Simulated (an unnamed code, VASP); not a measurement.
## Cross-check of BaO between VASP and the unnamed code

Wanted: the spread between two codes on one cell, functional and k mesh.

Calculated with the unnamed code; plane waves, with VASP 6.6.1 beside it; band structure at PBE-EpsX with an exact-exchange share of 0.232 and band structure at HSE06, spin-orbit coupling.

The database entry behind the starting cell differs from later determinations by our own check (about 0.7 % short), so it need not match the best structure at ambient conditions.

### Step 1. The structure

The structure is cubic, space group Fm-3m (No. 225). Conventional cell: a = 5.500 Å, b = 5.500 Å, c = 5.500 Å, α = 90.00°, β = 90.00°, γ = 90.00°. Nearest to Ba lie 6 O at 2.75 Å. Nearest to O lie 6 Ba at 2.75 Å. Farther neighbours and most contacts between anions are not listed.

### Step 2. VASP: band structure, PBE-EpsX with an exact-exchange share of 0.232

The same path points are solved in both programs, so levels can be compared one by one.

Lines of VASP's logs that name or quote its potential files are left out.

The run reads the wave functions of an earlier VASP run, which isn't shown here.

Contents of INCAR:

```
SYSTEM = BaO
PREC = Accurate
ENCUT = 520
EDIFF = 1E-06
NELM = 100
ISMEAR = 0
SIGMA = 0.02
LREAL = .FALSE.
ALGO = Normal
LHFCALC = .TRUE.
AEXX = 0.232
GGA = PE
LASPH = .TRUE.
NBANDS = 14
PRECFOCK = Fast
HFRCUT = -1
LORBIT = 11
LWAVE = .FALSE.
LCHARG = .FALSE.
KPAR = 4
```

Contents of POSCAR:

```
BaO
1.0
    0.0000000000      2.7500000000      2.7500000000
    2.7500000000      0.0000000000      2.7500000000
    2.7500000000      2.7500000000      0.0000000000
Ba O
1 1
Direct
    0.0000000000      0.0000000000      0.0000000000
    0.5000000000      0.5000000000      0.5000000000
```

Contents of KPOINTS:

```
Automatic mesh
0
Gamma
4 4 4
0 0 0
```

Contents of KPOINTS_OPT:

```
Line mode
6
Line-mode
Reciprocal
  0.00000000   0.00000000   0.00000000 GAMMA
  0.50000000   0.00000000   0.50000000 X

  0.50000000   0.00000000   0.50000000 X
  0.50000000   0.25000000   0.75000000 W

  0.50000000   0.25000000   0.75000000 W
  0.37500000   0.37500000   0.75000000 K

  0.37500000   0.37500000   0.75000000 K
  0.00000000   0.00000000   0.00000000 GAMMA

  0.00000000   0.00000000   0.00000000 GAMMA
  0.50000000   0.50000000   0.50000000 L

  0.50000000   0.50000000   0.50000000 L
  0.62500000   0.25000000   0.62500000 U

  0.62500000   0.25000000   0.62500000 U
  0.50000000   0.25000000   0.75000000 W

  0.50000000   0.25000000   0.75000000 W
  0.50000000   0.50000000   0.50000000 L

  0.50000000   0.50000000   0.50000000 L
  0.37500000   0.37500000   0.75000000 K

  0.62500000   0.25000000   0.62500000 U
  0.50000000   0.00000000   0.50000000 X
```

The projector-augmented-wave data sets are Ba_sv and O (PBE family, release 64).

On the command line:

```sh
mpirun -np 4 vasp_std
```

Numbers of over 12 decimals in the logs are rounded to 6 here.

The log of the run:

```text
[banner, memory and clock lines left out]
running    4 mpi-ranks, on    1 nodes
 distrk:  each k-point on    1 cores,    4 groups
 distr:  one band on    1 cores,    1 groups

 POSCAR found type information on POSCAR BaO
 POSCAR found :  2 types and       2 ions
 LDA part: xc-table for (Slater+PW92), standard interpolation
 found WAVECAR, reading the header
 POSCAR, INCAR and KPOINTS ok, starting setup
 FFT: planning ... GRIDC
 FFT: planning ... GRID_SOFT
 FFT: planning ... GRID
 HFRCUT set to (new)   8.597519
 reading WAVECAR
 the WAVECAR file was read successfully
 initial charge from wavefunction
 entering main loop
       N       E                     dE             d eps       ncg     rms          rms(c)
DAV:   1    -0.142396754235E+02   -0.14240E+02   -0.18709E-01   224   0.478E+00    0.500E-01
DAV:   2    -0.142347285326E+02    0.49469E-02   -0.31071E-02   266   0.150E+00    0.393E-01
DAV:   3    -0.142344369824E+02    0.29155E-03   -0.36930E-03   248   0.509E-01    0.310E-01
DAV:   4    -0.142337739546E+02    0.66303E-03   -0.88349E-04   278   0.247E-01    0.138E-01
DAV:   5    -0.142336558340E+02    0.11812E-03   -0.36656E-04   230   0.147E-01    0.610E-02
DAV:   6    -0.142336074284E+02    0.48406E-04   -0.19508E-05   236   0.487E-02    0.389E-02
DAV:   7    -0.142335965666E+02    0.10862E-04   -0.11186E-05   258   0.309E-02    0.262E-02
DAV:   8    -0.142335943584E+02    0.22082E-05   -0.38196E-06   248   0.178E-02    0.142E-02
DAV:   9    -0.142335939981E+02    0.36024E-06   -0.15089E-06   222   0.109E-02
   1 F= -.14233594E+02 E0= -.14233594E+02  d E =-.252517E-46
 Start KPOINTS_OPT (optional k-point list driver)
k-point batch [1-8\60]
       N       E                     dE             ncg
DAV:   1    -0.278763220578E+03   -0.31411E+04      224
DAV:   2    -0.109961199287E+04   -0.82085E+03      296
DAV:   3    -0.116337141908E+04   -0.63759E+02      268
DAV:   4    -0.116457901722E+04   -0.12076E+01      288
DAV:   6    -0.116460076019E+04   -0.75081E-03      296
DAV:   7    -0.116460078683E+04   -0.26645E-04      232
DAV:   8    -0.116460078755E+04   -0.71871E-06      162
[...]
k-point batch [57-60\60]
       N       E                     dE             ncg
DAV:   1     0.208467434660E+04   -0.27249E+04      112
DAV:   2     0.173934005526E+04   -0.34533E+03      148
DAV:   3     0.171541879022E+04   -0.23921E+02      160
DAV:   4     0.171509800952E+04   -0.32078E+00      136
DAV:   5     0.171509341891E+04   -0.45906E-02      174
DAV:   6     0.171509332045E+04   -0.98463E-04      166
DAV:   7     0.171509331991E+04   -0.53587E-06      110
```

From OUTCAR (step 2):

```text
ion  position               nearest neighbor table
   1  0.000  0.000  0.000-   2 2.75   2 2.75   2 2.75   2 2.75   2 2.75   2 2.75
   2  0.500  0.500  0.500-   1 2.75   1 2.75   1 2.75   1 2.75   1 2.75   1 2.75

  LATTYP: Found a face centered cubic cell.
 ALAT       =     5.5000000000

 Subroutine GETGRP returns: Found 48 space group operations
 (whereof 48 operations were pure point group operations)

The static configuration has the point symmetry O_h .

 Found      8 irreducible k-points:

   k-points           NKPTS =      8   k-points in BZ     NKDIM =     64   number of bands    NBANDS=     14

   dimension x,y,z NGX =    30 NGY =   30 NGZ =   30
   dimension x,y,z NGXF=    60 NGYF=   60 NGZF=   60

   ENCUT  =  520.0 eV  38.22 Ry    6.18 a.u.   7.23  7.23  7.23*2*pi/ulx,y,z

   NELECT =      16.0000    total number of electrons

 k-points in reciprocal lattice and weights: Automatic mesh
   0.00000000  0.00000000  0.00000000       0.016
   0.25000000  0.00000000  0.00000000       0.125
   0.50000000  0.00000000  0.00000000       0.062
   0.25000000  0.25000000  0.00000000       0.094
   0.50000000  0.25000000  0.00000000       0.375
  -0.25000000  0.25000000  0.00000000       0.188
   0.50000000  0.50000000  0.00000000       0.047
  -0.25000000  0.50000000  0.25000000       0.094

  exchange ACFDT corr.  =         0.00000000  see jH, gK, PRB 81, 115126

 average (electrostatic) potential at core
       1 -32.0963       2 -64.3648

 E-fermi :   0.9957

 k-point     1 :       0.0000    0.0000    0.0000
  band No.  band energies     occupation
    ...
      4      -9.9759      2.00000
      5      -9.9759      2.00000
      6       0.3445      2.00000
      7       0.3445      2.00000
      8       0.3446      2.00000
      9       6.3152      0.00000
     10       7.4767      0.00000
     11       7.4767      0.00000
     12       7.4767      0.00000
     13       9.8706      0.00000
    ...

 k-point     2 :       0.2500    0.0000    0.0000
  band No.  band energies     occupation
    ...
      4     -10.0381      2.00000
      5     -10.0381      2.00000
      6      -0.6614      2.00000
      7      -0.3518      2.00000
      8      -0.3517      2.00000
      9       7.2257      0.00000
     10       8.6416      0.00000
     11       8.6416      0.00000
     12       8.6740      0.00000
     13      11.4234      0.00000
    ...

 k-point     3 :       0.5000    0.0000    0.0000
  band No.  band energies     occupation
    ...
      4     -10.0978      2.00000
      5     -10.0978      2.00000
      6      -1.4181      2.00000
      7      -0.9218      2.00000
      8      -0.9217      2.00000
      9       7.7727      0.00000
     10      10.2065      0.00000
     11      10.2065      0.00000
     12      11.0750      0.00000
     13      13.8518      0.00000
    ...

  energy-cutoff  :      520.00
  volume of cell :       41.59
      direct lattice vectors                 reciprocal lattice vectors
     0.000000000  2.750000000  2.750000000    -0.181818182  0.181818182  0.181818182
     2.750000000  0.000000000  2.750000000     0.181818182 -0.181818182  0.181818182
     2.750000000  2.750000000  0.000000000     0.181818182  0.181818182 -0.181818182

 POSITION                                       TOTAL-FORCE (eV/Angst)
 -----------------------------------------------------------------------------------
      0.00000      0.00000      0.00000        -0.000000      0.000000      0.000000
      2.75000      2.75000      2.75000         0.000000     -0.000000      0.000000
 -----------------------------------------------------------------------------------
    total drift:                                0.000000     -0.000000      0.000000

  FREE ENERGIE OF THE ION-ELECTRON SYSTEM (eV)
  ---------------------------------------------------
  free  energy   TOTEN  =       -14.2335939981 eV

  energy  without entropy=      -14.2335939981  energy(sigma->0) =      -14.23359400

 total charge
# of ion       s       p       d       tot
------------------------------------------
    1        2.014   5.635   0.312   7.962
    2        1.561   3.421   0.000   4.982
--------------------------------------------------
tot          3.576   9.056   0.312  12.944

[... 3 further parts left out ...]
```

The k-mesh is coarse for unscreened exact exchange, which converges slowly with it.

### Step 3. The unnamed code: band structure, PBE-EpsX with an exact-exchange share of 0.232

The unnamed code runs on its default PAW (the set named soft_2) files.

The same cell, functional, mesh and smearing now go to the unnamed code, which takes its cutoff from its data sets.

Contents of input.yaml:

```yaml
crystal:
  lattice:
    - [0.0, 2.75, 2.75]
    - [2.75, 0.0, 2.75]
    - [2.75, 2.75, 0.0]
  atoms:
    - { symbol: Ba, position: [0.0, 0.0, 0.0] }
    - { symbol: O, position: [0.5, 0.5, 0.5] }
hamiltonian:
  xc: { exchange: pbe, correlation: pbe, exx: { coeff: 0.232 } }
  pseudopotentials: { kind: paw }
kpoints:
  mp_grid: { grid: [4, 4, 4] }
  band_path:
    path:
      - [0.0, 0.0, 0.0]
      - [0.5, 0.0, 0.5]
      - [0.5, 0.2, 0.7]
      - [0.4, 0.35, 0.75]
      - [0.15, 0.15, 0.3]
      - [0.2, 0.2, 0.2]
      - [0.55, 0.4, 0.55]
      - [0.6, 0.25, 0.65]
      - [0.5, 0.25, 0.75]
      - [0.5, 0.5, 0.5]
      - [0.375, 0.375, 0.75]
      - [0.5, 0.0, 0.5]
    npoints: 1
scf:
  occupations: { method: gaussian, width: 0.02 }
  n_extra_bands: 7
output:
  forces: true
  stress: true
  eigenvalues: true
```

On the command line:

```sh
dft run input.yaml --threads 4 --pin off --max-ram 9216MiB --backend cpu --events-out ev --progress --plain --runs-dir out
```

The log of the run:

```text
Warning: output.stress: scf.convergence.dr2_threshold = 1e-7 eV (the SCF's general default) is looser than the 2e-10 eV advised for a printed stress (1e-10 eV for each atom of the cell: 2). What an SCF threshold leaves in a stress goes as its square root, and in the free energy as the threshold itself, and one threshold admits the most on a small cell: [figures from the program's tests cut] Set scf.convergence.dr2_threshold to 2e-10 eV or tighter. The threshold is an SCF's pass mark: one that does not reach it within its budget of iterations ends unconverged, or closes short of it on a stop that the run arms, and scf.convergence.dr2_threshold's page says what that costs each kind of run
Warning: output.stress: scf.exx.energy_threshold = 1e-6 eV is looser than the 2e-8 eV advised for a stress under a hybrid functional (1e-8 eV for each atom of the cell: 2). Every SCF of the exchange loop can meet its threshold on dr2 while the loop round them stops early: no threshold on dr2 bounds what that leaves in the stress. Set scf.exx.energy_threshold to 2e-8 eV or tighter. The threshold is the loop's pass mark: a loop that does not reach it within its budget of cycles ends unconverged, and scf.exx.energy_threshold's page has the law
scf.n_extra_bands = 7 over 8 filled bands (N_el = 16.0): the run solves 15 bands
Engine: dft, x86_64-unknown-linux-gnu
Pseudopotentials: kind: paw
Pseudopotential: Ba, paw, valence charge 10, recommended cutoff 420 eV (normal), Ba.paw
Pseudopotential: O, paw, valence charge 6, recommended cutoff 420 eV (normal), O.paw
Functional definition: unnamed
  parameter a_1 = 0.232
  exchange = (1 - a_1)*pbe_x + a_1*exact_x
  correlation = pbe_c
Crystal: 2 atoms, lattice volume = 41.594 Å³
Basis set: ecut = 420 eV, 869 PW (Γ), exchange–correlation on 54×54×54 points (8 copies of the dense FFT grid, shifted against one another)
Bands: 15, of which v1, the nominal top of the filled ones, is band 8 counted from 1 (7 counted from 0)
Symmetry: 48 space group operations
Space group: Fm-3m (ITA 225), of the structure as read, at distance tolerance 3.5e-5 Å
k-points: 8 of 64
Non-local potential: Ba, projectors of the file, l = 0: 3, l = 1: 2, l = 2: 2, l = 3: 2
Non-local potential: O, projectors of the file, l = 0: 2, l = 1: 2, l = 2: 1
PAW form: soft (Blöchl's): semilocal exchange-correlation on the pseudo side does not see the compensation charge
PAW frozen core: Ba, regenerated for the run's functional, and the local potential with it (the file was generated under x = pbe(κ = 0.804, μ = 0.219515), c = pbe(β = 0.066725))
PAW frozen core: O, regenerated for the run's functional, and the local potential with it (the file was generated under x = pbe(κ = 0.804, μ = 0.219515), c = pbe(β = 0.066725))
PAW one-centre angular grid: Ba, 194 points (default); XC on 64 Gauss nodes
PAW one-centre angular grid: O, 110 points (default); XC on 64 Gauss nodes
Initial density: superposition of atomic densities (neutral atoms: chi_scale 0, normalization atom), corrected by the library's trained network
Initial wavefunctions: pseudopotential atomic-orbital guess
Functional: x = pbe(κ = 0.804, μ = 0.219515), c = pbe(β = 0.066725), warm-up for x = 0.768 pbe(κ = 0.804, μ = 0.219515) + 0.232 exact, c = pbe(β = 0.066725)
SCF iter   1: F=—  HF=-6519.527311 eV  |F-HF|=—  |Δ(HF+E_count)|=         —  Δρ=7.97e-4  dr2=2.11e-4  ethr=1.77e-3  ⟨swp⟩=2.1  Hψ=1019  notcnv=0
preconditioner: auto → none  [insulator: Δε(μ)=1.948 eV  Ē_g=14.724 eV  σ=0.020 eV  W_gap=1.00  n_scr=14 (ndim 8)  ℏωp=21.5 eV  f_vac=0.000  D(μ)=0.00/eV (n_scr^D=0)]
SCF iter   2: F=-6519.527663 eV  HF=-6519.527579 eV  |F-HF|=8.45e-5  |Δ(HF+E_count)|=   2.67e-4  Δρ=3.45e-4  dr2=3.39e-5  ethr=1.32e-6  ⟨swp⟩=5.6  Hψ=366  notcnv=0  defer=6
SCF 1 stopped early in 2 iterations: F = -6519.527663 eV  dr2 = 3.39e-5
  greatest PAW one-centre occupation: 0.955 electrons in one spin orbital (limit 2), on the Ba atom at site 0 (counted from 0), in its partial waves of l = 0
Initial density: handed on by an earlier stage of this run
Initial wavefunctions: those handed on with the density
Functional: x = 0.768 pbe(κ = 0.804, μ = 0.219515) + 0.232 exact, c = pbe(β = 0.066725)
Frozen-core exchange: fock
SCF iter   1: F=—  HF=-6522.906692 eV  |F-HF|=—  |Δ(HF+E_count)|=         —  Δρ=7.56e-3  dr2=4.55e-2  ethr=2.12e-6  ⟨swp⟩=12.1  Hψ=755  notcnv=0
preconditioner: auto → none  [insulator: Δε(μ)=3.985 eV  Ē_g=17.665 eV  σ=0.020 eV  W_gap=1.00  n_scr=14 (ndim 8)  ℏωp=21.5 eV  f_vac=0.000  D(μ)=0.00/eV (n_scr^D=0)]
SCF iter   2: F=—  HF=-6522.899358 eV  |F-HF|=—  |Δ(HF+E_count)|=   7.33e-3  Δρ=8.96e-3  dr2=2.59e-2  ethr=2.12e-6  ⟨swp⟩=6.4  Hψ=530  notcnv=0  defer=3
SCF iter   3: F=—  HF=-6522.893845 eV  |F-HF|=—  |Δ(HF+E_count)|=   5.51e-3  Δρ=1.81e-3  dr2=2.00e-3  ethr=2.12e-6  ⟨swp⟩=5.4  Hψ=411  notcnv=0
SCF iter   4: F=—  HF=-6522.899421 eV  |F-HF|=—  |Δ(HF+E_count)|=   5.58e-3  Δρ=9.90e-4  dr2=7.77e-4  ethr=2.12e-6  ⟨swp⟩=6.0  Hψ=406  notcnv=0
iter 5 solved again at ethr=5.23e-8 eV; its pass at ethr=2.12e-6 eV (dr2=8.37e-6 eV) is discarded
SCF iter   5: F=—  HF=-6522.899227 eV  |F-HF|=—  |Δ(HF+E_count)|=   1.94e-4  Δρ=1.35e-4  dr2=1.70e-5  ethr=5.23e-8  ⟨swp⟩=4.0  Hψ=475  notcnv=0
SCF iter   6: F=-6522.899292 eV  HF=-6522.899293 eV  |F-HF|=4.32e-7  |Δ(HF+E_count)|=   6.57e-5  Δρ=6.93e-5  dr2=2.32e-6  ethr=5.23e-8  ⟨swp⟩=4.9  Hψ=321  notcnv=0  defer=2
SCF 2 stopped early in 6 iterations: F = -6522.899292 eV  dr2 = 2.32e-6
hybrid outer 1: dexx = +6.856e-3 eV, tail = 1.35e-5 eV
Frozen-core exchange: fock
SCF iter   1: F=—  HF=-6522.899297 eV  |F-HF|=—  |Δ(HF+E_count)|=         —  Δρ=5.31e-5  dr2=9.21e-7  ethr=4.23e-7  ⟨swp⟩=7.4  Hψ=391  notcnv=0
preconditioner: auto → none  [insulator: Δε(μ)=3.821 eV  Ē_g=17.555 eV  σ=0.020 eV  W_gap=1.00  n_scr=14 (ndim 8)  ℏωp=21.5 eV  f_vac=0.002  D(μ)=0.00/eV (n_scr^D=0)]
SCF iter   2: F=—  HF=-6522.899297 eV  |F-HF|=—  |Δ(HF+E_count)|=   4.02e-8  Δρ=8.92e-6  dr2=3.01e-8  ethr=5.01e-9  ⟨swp⟩=3.4  Hψ=226  notcnv=0
SCF iter   3: F=—  HF=-6522.899297 eV  |F-HF|=—  |Δ(HF+E_count)|=   1.60e-7  Δρ=8.65e-6  dr2=1.23e-8  ethr=8.70e-11  ⟨swp⟩=5.2  Hψ=446  notcnv=0  defer=4
SCF iter   4: F=-6522.899297 eV  HF=-6522.899297 eV  |F-HF|=4.27e-11  |Δ(HF+E_count)|=   4.98e-9  Δρ=8.96e-7  dr2=2.73e-10  ethr=7.50e-11  ⟨swp⟩=3.2  Hψ=228  notcnv=0  defer=3
SCF 3 converged in 4 iterations: F = -6522.899297 eV  dr2 = 2.73e-10
  Residual-converged pass: ⟨swp⟩=3.0  Hψ=234  notcnv=0  max |occ|·‖R‖ = 2.3e-6 eV (tolerance 2.4e-6 eV)  dr2=3.11e-10  dr2_onsite=2.14e-11  max |Δocc| = 0.0e0
hybrid outer 2: dexx = +1.705e-7 eV, tail = 5.45e-9 eV, Δε = 1.97e-3 eV (about 5.58e-5 eV left of the loop's levels)
NSCF: frozen V_eff on 12 k-points
hybrid SCF converged: 2 outer / 10 inner (+2 warm-up), last move |dexx| = 1.71e-7 eV, tail = 5.45e-9 eV
Stability not checked: this state was not tested for a lower state beside it, because the functional holds exact exchange (a hybrid, or Hartree-Fock), whose exchange loop this test does not read (fock_operator; see scf.lower_state_search)
Free energy (F): -6522.899297 eV
Frozen-core exchange: fock
Harris-Foulkes:  -6522.899297 eV  (|F-HF|=4.27e-11)
Internal energy: -6522.899297 eV  (E = F + TS)
E sigma→0 (E₀):  -6522.899297 eV
Fermi energy:    9.558477 eV
--- Per-component energies (eV) ---
  E_band       = -38.893295
  E_kinetic    = 346.632877
  E_local      = -553.287465  (includes V_loc(G=0)·N_el)
  E_nonlocal   = 103.677341
  E_hartree    = 198.842876
  E_xc         = -192.701916
  E_vxc        = -184.124648  (∫ρ·V_xc dr)
  E_exx        = -41.718664  (= α·E_x^exact, valence–valence)
  E_paw        = -5396.746770  (= ΣΔE_a)
  E_vpaw       = -66.041960  (= ΣTr[D̂ρ^β])
  E_aug_tail   = 0.002384  (compensation charges beyond the density's cutoff)
  E_ewald      = -987.434990
  E_core_change = -0.164974  (= ΣΔE_core)
  E_smearing   = -0.000000  (= −TS)
  E_closure    = 0.000004  (closes the sum)
  Σ components = -6522.899297   (vs F -6522.899297, Δ=0.00e0)
--- Forces (eV/Å), atoms counted from 1 ---
  atom   1  Ba    -0.00000000    -0.00000000    -0.00000000
  atom   2  O      0.00000000    -0.00000000    -0.00000000
  max |Σ_I F_I| component: 2.12e-29 eV/Å
--- Stress (GPa, compression-positive) ---
        1.461575       0.000000       0.000000
        0.000000       1.461575       0.000000
        0.000000       0.000000       1.461575
  P = ⅓ Tr σ = 1.4616 GPa (14.616 kbar)
--- Band table (eV; the first three rows and the last of 8) ---
  k-point 0: bands = [... 4 lower, -3.0320, 7.0884, 7.0884, 7.0884, 13.2349, 14.3961, 14.3961, 14.3961, ... 3 higher]
  k-point 1: bands = [... 4 lower, -3.0933, 6.1606, 6.4619, 6.4619, 14.0206, 15.4802, 15.4802, 15.5375, ... 3 higher]
  k-point 2: bands = [... 4 lower, -3.1524, 5.4599, 5.9355, 5.9355, 14.6646, 17.1148, 17.1148, 17.3266, ... 3 higher]
  k-point 7: bands = [... 4 lower, -3.1224, 6.0795, 7.4014, 7.4014, 14.1809, 14.1809, 16.7620, 19.7378, ... 3 higher]
```

Elapsed: 14 s, on 4 threads of Intel Xeon Platinum 8488C (Sapphire Rapids), shared host; peak memory 0.66 GiB.

### Step 4. Differences

Known differences besides the potentials themselves: exact exchange at q = 0 is treated differently, which shows on coarse meshes; VASP keeps PBE cores, the unnamed code makes them for the functional; the cutoff is 420 eV in the unnamed code and 520 eV in VASP; VASP takes a coarser grid for exact exchange (PRECFOCK = Fast). Total energies have different zeros and are not compared.

Both answers:

```csv
quantity,unnamed code,VASP,difference
gap over the path points (eV),3.822,3.747,+0.074
```

Levels at points of the path, from each program's valence-band top (eV; 3 filled, then empty):

```csv
k (reciprocal lattice),unnamed code,VASP
0.000 0.000 0.000,-0.56 -0.56 -0.56 5.59 6.75 6.75,-0.45 -0.45 -0.45 5.52 6.68 6.68
0.500 0.000 0.500,-0.28 -0.28 0.00 3.82 8.19 10.96,-0.21 -0.21 0.00 3.75 8.13 11.20
0.500 0.200 0.700,-1.45 -0.29 -0.18 5.66 7.50 9.05,-1.43 -0.27 -0.18 5.67 7.59 8.99
0.400 0.350 0.750,-1.19 -0.77 -0.17 5.35 8.39 9.27,-1.17 -0.75 -0.17 5.35 8.53 9.21
0.150 0.150 0.300,-1.55 -1.33 -0.57 6.16 7.31 7.46,-1.52 -1.29 -0.51 6.22 7.26 7.47
0.200 0.200 0.200,-1.24 -1.00 -1.00 6.34 7.21 7.46,-1.19 -0.95 -0.95 6.39 7.18 7.45
0.550 0.400 0.550,-1.84 -1.52 -1.27 6.91 8.08 9.61,-1.85 -1.52 -1.27 6.91 8.20 9.65
0.600 0.250 0.650,-1.19 -0.77 -0.17 5.35 8.39 9.27,-1.17 -0.75 -0.17 5.35 8.53 9.21
0.500 0.250 0.750,-1.57 -0.25 -0.25 6.53 6.53 9.11,-1.55 -0.23 -0.23 6.59 6.59 9.05
0.500 0.500 0.500,-2.19 -1.71 -1.71 7.02 9.47 9.47,-2.21 -1.72 -1.72 6.98 9.41 9.41
```

Among the levels compared at these points, filled levels agree within 108 meV and empty ones within 237 meV.

[end of part 1 of 2]

[Lines on the potential files, build, host, timing and source positions are cut from VASP's logs without a mark.]

[Logs are printed without paths, hosts, clocks, repeated set-up lines and the standing remarks that a program may print on its own settings, such as how far it seeks lower states.]

[Hosts, paths, dates, database ids (printed as entryN), source tags and the programs' standing remarks are cut or masked in the printed files.]
